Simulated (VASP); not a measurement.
# LaTiO3 (Pm-3m) in VASP: notebook, part 2 of 2

VASP 6.6.1. The steps go on from the part before.

## (3) Single point, PBEsol

This run uses another cell than the first one, of 11.57 Å³/atom, 1.091 times its volume.

INCAR reads:

```
SYSTEM = LaTiO3
PREC = Accurate
ENCUT = 520
EDIFF = 1E-7
ISMEAR = -1
SIGMA = 0.1
LREAL = .False.
LASPH = .True.
NELM = 80
ALGO = Normal
ISIF = 2
LWAVE = .False.
LCHARG = .True.
GGA = PS
LELF = .True.
LVHAR = .True.
NBANDS = 28
```

KPOINTS reads:

```
regular mesh
0
Gamma
  6 6 6
  0 0 0
```

POSCAR reads:

```
LaTiO3
1.0
    3.8670205326      0.0000000000      0.0000000000
    0.0000000000      3.8670205326      0.0000000000
    0.0000000000      0.0000000000      3.8670205326
La Ti O
1 1 3
Direct
    0.0000000000      0.0000000000      0.0000000000
    0.5000000000      0.5000000000      0.5000000000
    0.5000000000      0.5000000000      0.0000000000
    0.0000000000      0.5000000000      0.5000000000
    0.5000000000      0.0000000000      0.5000000000
```

Potentials or basis: VASP PAW PBE potentials, release 64 (La, Ti_sv, O).

Run with:

```console
> cat potpaw_PBE.64/La/POTCAR potpaw_PBE.64/Ti_sv/POTCAR potpaw_PBE.64/O/POTCAR > POTCAR
> mpirun -np 1 vasp_std > vasp.out
```

OUTCAR:

```text
SYSTEM = LaTiO3
   PREC = Accurate
   ENCUT = 520
   EDIFF = 1E-7
   ISMEAR = -1
   LREAL = .False.
   LASPH = .True.
   NELM = 80
   ISIF = 2
   GGA = PS

 ion  position               nearest neighbor table
   1  0.000  0.000  0.000-   3 2.73   4 2.73   5 2.73   4 2.73   5 2.73   3 2.73   4 2.73   4 2.73
                             3 2.73   5 2.73   5 2.73   3 2.73
   2  0.500  0.500  0.500-   3 1.93   4 1.93   5 1.93   3 1.93   5 1.93   4 1.93
   3  0.500  0.500  0.000-   2 1.93   2 1.93   1 2.73   1 2.73   1 2.73   1 2.73
   4  0.000  0.500  0.500-   2 1.93   2 1.93   1 2.73   1 2.73   1 2.73   1 2.73
   5  0.500  0.000  0.500-   2 1.93   2 1.93   1 2.73   1 2.73   1 2.73   1 2.73

  LATTYP: Found a simple cubic cell.
 ALAT       =     3.8670205326

  Lattice vectors:

 A1 = (   3.8670205326,   0.0000000000,   0.0000000000)
 A2 = (   0.0000000000,   3.8670205326,   0.0000000000)
 A3 = (   0.0000000000,   0.0000000000,   3.8670205326)

Analysis of symmetry for initial positions (statically):
=====================================================================
 Subroutine PRICEL returns:
 Original cell was already a primitive cell.

 Routine SETGRP: Setting up the symmetry group for a
 simple cubic supercell.

 Subroutine GETGRP returns: Found 48 space group operations
 (whereof 48 operations were pure point group operations)
 out of a pool of 48 trial point group operations.

The static configuration has the point symmetry O_h .

Analysis of symmetry for dynamics (positions and initial velocities):
=====================================================================
 Subroutine PRICEL returns:
 Original cell was already a primitive cell.

 Routine SETGRP: Setting up the symmetry group for a
[... 122 lines left out ...]
   ISMEAR =    -1;   SIGMA  =   0.10  broadening in eV -4-tet -1-fermi 0-gaus
   EFERMI_NEDOS =   21; number of points for ismear=-14 and -15
   IALGO  =     38    algorithm
   IMIX   =      4    mixing-type and parameters
     AMIX     =   0.40;   BMIX     =  1.00
     AMIX_MAG =   1.60;   BMIX_MAG =  1.00
  volume/ion in A,a.u.               =      11.57        78.05
  Fermi-wavevector in a.u.,A,eV,Ry     =   1.459799  2.758620 28.994182  2.131012
  Thomas-Fermi vector in A             =   2.576323
   LORBIT       =      0    0 simple, 1 ext, 2 COOP (PROOUT), +10 PAW based schemes
   GGA     = PS    functional components
   LHFCALC =     F    Hartree Fock is set to
   AEXX    =    0.0000 exact exchange contribution
   IVDW    =     0    specifies the selected vdW correction
   LEPSILON=     F    determine dielectric tensor
   LRPA    =     F    only Hartree local field effects (RPA)
 non-spin polarized calculation
  energy-cutoff  :      520.00
  volume of cell :       57.83
 maximum number of plane-waves:      1596
 NGX is ok and might be reduce to    30
   NGX = 15   NGY = 15   NGZ = 15

 number of electron      41.0000025 magnetization

 Free energy of the ion-electron system (eV)
  ---------------------------------------------------
  ext. energy  EPLUGINS =         0.00000000
  ---------------------------------------------------
  free energy    TOTEN  =       -45.74766751 eV

  energy without entropy =      -45.68106124  energy(sigma->0) =      -45.71436437

 E-fermi :  11.1980     XC(G=0): -12.1847

 val. band max:       11.1241211173   @ k =   0.1667   0.1667   0.1667
 cond. band min:      11.2734101700   @ k =   0.1667   0.1667   0.1667
 fundamental gap:      0.1492890527
 Fermi energy:        11.1979923593

 k-point     1 :       0.0000    0.0000    0.0000
  band No.  band energies     occupation
      1     -46.5843      2.00000
      2     -23.0756      2.00000
      3     -23.0756      2.00000
      4     -23.0756      2.00000
      5     -22.6232      2.00000
      6      -9.6692      2.00000
[... 609 lines left out ...]
     27      12.8880      0.00000
     28      13.0597      0.00000

------------------------ aborting loop because EDIFF is reached ----------------------------------------

  FORCE on cell =-STRESS in cart. coord.  units (eV):
  Direction    XX          YY          ZZ          XY          YZ          ZX
  --------------------------------------------------------------------------------------
  -------------------------------------------------------------------------------------
  Total        2.4306814      2.4306814      2.4306814     -0.0000000      0.0000000     -0.0000000
  in kB       67.3455943     67.3455943     67.3455943     -0.0000000      0.0000000     -0.0000000
  external PRESSURE =      67.3455943 kB  Pullay stress =       0.0000000 kB

 VOLUME and BASIS-vectors are now :
 -----------------------------------------------------------------------------
  energy-cutoff  :      520.00
  volume of cell :       57.83
      direct lattice vectors                 reciprocal lattice vectors
     3.867020533  0.000000000  0.000000000     0.258597024  0.000000000  0.000000000
     0.000000000  3.867020533  0.000000000     0.000000000  0.258597024  0.000000000
     0.000000000  0.000000000  3.867020533     0.000000000  0.000000000  0.258597024

 POSITION                                       TOTAL-FORCE (eV/Angst)
 -----------------------------------------------------------------------------------
      0.00000      0.00000      0.00000         0.000000      0.000000      0.000000
      1.93351      1.93351      1.93351         0.000000      0.000000      0.000000
      1.93351      1.93351      0.00000         0.000000      0.000000      0.000000
      0.00000      1.93351      1.93351         0.000000      0.000000      0.000000
      1.93351      0.00000      1.93351         0.000000      0.000000      0.000000
 -----------------------------------------------------------------------------------
    total drift:                                0.000000      0.000000     -0.000000

  FREE ENERGIE OF THE ION-ELECTRON SYSTEM (eV)
  ---------------------------------------------------
  free  energy   TOTEN  =       -45.7476675079 eV

  energy  without entropy=      -45.6810612394  energy(sigma->0) =      -45.71436437
```

OSZICAR:

```text
N       E                     dE             d eps       ncg     rms          rms(c)
DAV:   1     0.432953207481E+03    0.43295E+03   -0.18732E+04  1360   0.224E+03
DAV:   2     0.498035580935E+02   -0.38315E+03   -0.35583E+03  1180   0.438E+02
DAV:   3    -0.456404674747E+02   -0.95444E+02   -0.89635E+02  1872   0.183E+02
DAV:   4    -0.526961112671E+02   -0.70556E+01   -0.69873E+01  1744   0.552E+01
DAV:   5    -0.531575946827E+02   -0.46148E+00   -0.45354E+00  1960   0.114E+01    0.240E+01
DAV:   6    -0.462692286766E+02    0.68884E+01   -0.71532E+01  1792   0.642E+01    0.100E+01
DAV:   7    -0.457274852846E+02    0.54174E+00   -0.10439E+01  1940   0.267E+01    0.741E+00
DAV:   8    -0.457516604824E+02   -0.24175E-01   -0.10775E+00  1884   0.834E+00    0.298E+00
DAV:   9    -0.457469258242E+02    0.47347E-02   -0.20528E-01  2048   0.346E+00    0.674E-01
DAV:  10    -0.457465058191E+02    0.42001E-03   -0.27667E-02  1824   0.156E+00    0.295E-01
DAV:  11    -0.457476563729E+02   -0.11506E-02   -0.40383E-03  1824   0.496E-01    0.713E-02
DAV:  12    -0.457476041242E+02    0.52249E-04   -0.54579E-04  1952   0.196E-01    0.403E-02
DAV:  13    -0.457476633873E+02   -0.59263E-04   -0.34231E-04  1632   0.142E-01    0.162E-02
DAV:  14    -0.457476644906E+02   -0.11033E-05   -0.78960E-05  2128   0.754E-02    0.110E-02
DAV:  15    -0.457476674501E+02   -0.29595E-05   -0.26385E-05  1700   0.329E-02    0.464E-03
DAV:  16    -0.457476674344E+02    0.15679E-07   -0.59541E-06  2096   0.159E-02    0.293E-03
DAV:  17    -0.457476675079E+02   -0.73478E-07   -0.90505E-07  1616   0.700E-03
   1 F= -.45747668E+02 E0= -.45714364E+02  d E =-.666063E-01
```

It took 28 s on 1 thread of Intel Xeon Platinum 8559C (Emerald Rapids), shared host; peak memory 0.2 GiB.

Results:

```
Free energy : -45.7477 eV
Pressure    : 6.7 GPa
```

Levels at points of the mesh, in eV from the Fermi level:
```tsv
k point	band 18	band 19	band 20	band 21	band 22	band 23
(0.00, 0.00, 0.00)	-3.73	-3.73	-3.73	-0.84	-0.84	-0.84
(0.50, 0.00, 0.00)	-5.90	-4.21	-4.21	-0.59	1.00	1.14
(0.50, 0.50, 0.00)	-5.02	-5.02	-3.87	1.06	1.06	1.32
(0.50, 0.50, 0.50)	-3.83	-3.83	-3.83	1.12	1.12	1.12
```

Caveat: the PAW data sets were made with another functional, which shifts forces and pressure a little; spin-orbit coupling is left out, which moves the levels of the heavy elements; an odd number of electrons without spin polarisation forces a metal; a magnetic or distorted state may lie lower; semilocal functionals often make such compounds metallic where correlation or magnetic order opens a gap, which also shifts bond lengths.

## (4) Single point, PBEsol

This run uses another cell than the first one, of 12.53 Å³/atom, 1.182 times its volume.

INCAR reads:

```
SYSTEM = LaTiO3
PREC     = Accurate       ! precision mode
ENCUT    = 520            ! plane-wave cutoff, eV
EDIFF    = 1E-6           ! SCF threshold, eV
ISMEAR   = -1             ! smearing method
SIGMA    = 0.1            ! smearing width, eV
LREAL    = .False.        ! projectors in reciprocal space
LASPH    = .True.         ! aspherical terms in the spheres
NELM     = 80             ! most SCF steps
ALGO     = Normal         ! electronic algorithm
ISIF     = 2              ! what is computed and relaxed
LWAVE    = .False.        ! write WAVECAR
LCHARG   = .False.        ! write CHGCAR
GGA      = PS             ! functional
NBANDS   = 28             ! bands
```

KPOINTS reads:

```
Automatic mesh
0
Gamma
  6 6 6
  0 0 0
```

POSCAR: that of step 3 with these lines changed.

```diff
@@ -2,5 +2,5 @@
 1.0
-    3.8670205326      0.0000000000      0.0000000000
-    0.0000000000      3.8670205326      0.0000000000
-    0.0000000000      0.0000000000      3.8670205326
+    3.9715848630      0.0000000000      0.0000000000
+    0.0000000000      3.9715848630      0.0000000000
+    0.0000000000      0.0000000000      3.9715848630
 La Ti O
```

Potentials or basis: VASP PAW PBE potentials, release 64 (La, Ti_sv, O).

Run with:

```console
> cat potpaw_PBE.64/La/POTCAR potpaw_PBE.64/Ti_sv/POTCAR potpaw_PBE.64/O/POTCAR > POTCAR
> mpirun -np 1 vasp_std > vasp.out
```

OUTCAR:

```text
SYSTEM = LaTiO3
   PREC = Accurate
   ENCUT = 520
   EDIFF = 1E-6
   ISMEAR = -1
   LREAL = .False.
   LASPH = .True.
   NELM = 80
   ISIF = 2
   GGA = PS

 ion  position               nearest neighbor table
   1  0.000  0.000  0.000-   3 2.81   4 2.81   5 2.81   4 2.81   5 2.81   3 2.81   4 2.81   4 2.81
                             3 2.81   5 2.81   5 2.81   3 2.81
   2  0.500  0.500  0.500-   3 1.99   4 1.99   5 1.99   3 1.99   5 1.99   4 1.99
   3  0.500  0.500  0.000-   2 1.99   2 1.99   1 2.81   1 2.81   1 2.81   1 2.81
   4  0.000  0.500  0.500-   2 1.99   2 1.99   1 2.81   1 2.81   1 2.81   1 2.81
   5  0.500  0.000  0.500-   2 1.99   2 1.99   1 2.81   1 2.81   1 2.81   1 2.81

  LATTYP: Found a simple cubic cell.
 ALAT       =     3.9715848630

  Lattice vectors:

 A1 = (   3.9715848630,   0.0000000000,   0.0000000000)
 A2 = (   0.0000000000,   3.9715848630,   0.0000000000)
 A3 = (   0.0000000000,   0.0000000000,   3.9715848630)

Analysis of symmetry for initial positions (statically):
=====================================================================
 Subroutine PRICEL returns:
 Original cell was already a primitive cell.

 Routine SETGRP: Setting up the symmetry group for a
 simple cubic supercell.

 Subroutine GETGRP returns: Found 48 space group operations
 (whereof 48 operations were pure point group operations)
 out of a pool of 48 trial point group operations.

The static configuration has the point symmetry O_h .

Analysis of symmetry for dynamics (positions and initial velocities):
=====================================================================
 Subroutine PRICEL returns:
 Original cell was already a primitive cell.

 Routine SETGRP: Setting up the symmetry group for a
[... 122 lines left out ...]
   ISMEAR =    -1;   SIGMA  =   0.10  broadening in eV -4-tet -1-fermi 0-gaus
   EFERMI_NEDOS =   21; number of points for ismear=-14 and -15
   IALGO  =     38    algorithm
   IMIX   =      4    mixing-type and parameters
     AMIX     =   0.40;   BMIX     =  1.00
     AMIX_MAG =   1.60;   BMIX_MAG =  1.00
  volume/ion in A,a.u.               =      12.53        84.55
  Fermi-wavevector in a.u.,A,eV,Ry     =   1.421365  2.685990 27.487555  2.020278
  Thomas-Fermi vector in A             =   2.542182
   LORBIT       =      0    0 simple, 1 ext, 2 COOP (PROOUT), +10 PAW based schemes
   GGA     = PS    functional components
   LHFCALC =     F    Hartree Fock is set to
   AEXX    =    0.0000 exact exchange contribution
   IVDW    =     0    specifies the selected vdW correction
   LEPSILON=     F    determine dielectric tensor
   LRPA    =     F    only Hartree local field effects (RPA)
 non-spin polarized calculation
  energy-cutoff  :      520.00
  volume of cell :       62.65
 maximum number of plane-waves:      1743
 NGX is ok and might be reduce to    30
   NGX = 15   NGY = 15   NGZ = 15

 number of electron      40.9999979 magnetization

 Free energy of the ion-electron system (eV)
  ---------------------------------------------------
  ext. energy  EPLUGINS =         0.00000000
  ---------------------------------------------------
  free energy    TOTEN  =       -45.70724540 eV

  energy without entropy =      -45.63275419  energy(sigma->0) =      -45.66999979

 E-fermi :  10.1558     XC(G=0): -11.7544

 val. band max:       10.1015155804   @ k =   0.1667   0.1667   0.1667
 cond. band min:      10.2089946943   @ k =   0.1667   0.1667   0.1667
 fundamental gap:      0.1074791139
 Fermi energy:        10.1557830515

 k-point     1 :       0.0000    0.0000    0.0000
  band No.  band energies     occupation
      1     -47.7800      2.00000
      2     -24.2088      2.00000
      3     -24.2088      2.00000
      4     -24.2088      2.00000
      5     -23.7957      2.00000
      6     -10.2719      2.00000
[... 609 lines left out ...]
     27      11.5770      0.00000
     28      11.8024      0.00000

------------------------ aborting loop because EDIFF is reached ----------------------------------------

  FORCE on cell =-STRESS in cart. coord.  units (eV):
  Direction    XX          YY          ZZ          XY          YZ          ZX
  --------------------------------------------------------------------------------------
  -------------------------------------------------------------------------------------
  Total       -3.4065578     -3.4065578     -3.4065578      0.0000000      0.0000000     -0.0000000
  in kB      -87.1233965    -87.1233965    -87.1233965      0.0000000      0.0000000     -0.0000000
  external PRESSURE =     -87.1233965 kB  Pullay stress =       0.0000000 kB

 VOLUME and BASIS-vectors are now :
 -----------------------------------------------------------------------------
  energy-cutoff  :      520.00
  volume of cell :       62.65
      direct lattice vectors                 reciprocal lattice vectors
     3.971584863  0.000000000  0.000000000     0.251788652  0.000000000  0.000000000
     0.000000000  3.971584863  0.000000000     0.000000000  0.251788652  0.000000000
     0.000000000  0.000000000  3.971584863     0.000000000  0.000000000  0.251788652

 POSITION                                       TOTAL-FORCE (eV/Angst)
 -----------------------------------------------------------------------------------
      0.00000      0.00000      0.00000         0.000000      0.000000      0.000000
      1.98579      1.98579      1.98579         0.000000      0.000000      0.000000
      1.98579      1.98579      0.00000         0.000000      0.000000      0.000000
      0.00000      1.98579      1.98579         0.000000      0.000000      0.000000
      1.98579      0.00000      1.98579         0.000000      0.000000      0.000000
 -----------------------------------------------------------------------------------
    total drift:                                0.000000      0.000000     -0.000000

  FREE ENERGIE OF THE ION-ELECTRON SYSTEM (eV)
  ---------------------------------------------------
  free  energy   TOTEN  =       -45.7072453990 eV

  energy  without entropy=      -45.6327541894  energy(sigma->0) =      -45.66999979
```

It took 27 s on 1 thread of Intel Xeon Platinum 8559C (Emerald Rapids), shared host; peak memory 0.2 GiB.

Results:

```yaml
Free_energy: -45.7072 eV
Pressure: -8.7 GPa
```

Caveat: the PAW data sets were made with another functional, which shifts forces and pressure a little; spin-orbit coupling is left out, which moves the levels of the heavy elements; an odd number of electrons without spin polarisation forces a metal; a magnetic or distorted state may lie lower; semilocal functionals often make such compounds metallic where correlation or magnetic order opens a gap, which also shifts bond lengths.

## (5) Overview

```csv
cell,gap on the mesh (eV),pressure (GPa)
"a = 3.756 Å, 5 atoms",none,30.7
"a = 3.867 Å, 5 atoms",none,6.7
"a = 3.972 Å, 5 atoms",none,-8.7
```

Alike in all rows: task single point; level PBEsol; potentials or basis VASP PAW PBE potentials, release 64 (La, Ti_sv, O); no spin polarisation; k mesh 6 × 6 × 6; cutoff (eV) 520; smearing fermi-dirac 0.1 eV.

Caveats: the PAW data sets were made with another functional, which shifts forces and pressure a little; spin-orbit coupling is left out, which moves the levels of the heavy elements; an odd number of electrons without spin polarisation forces a metal; a magnetic or distorted state may lie lower; semilocal functionals often make such compounds metallic where correlation or magnetic order opens a gap, which also shifts bond lengths.

Absolute energies hang on the potentials; compare differences alone.
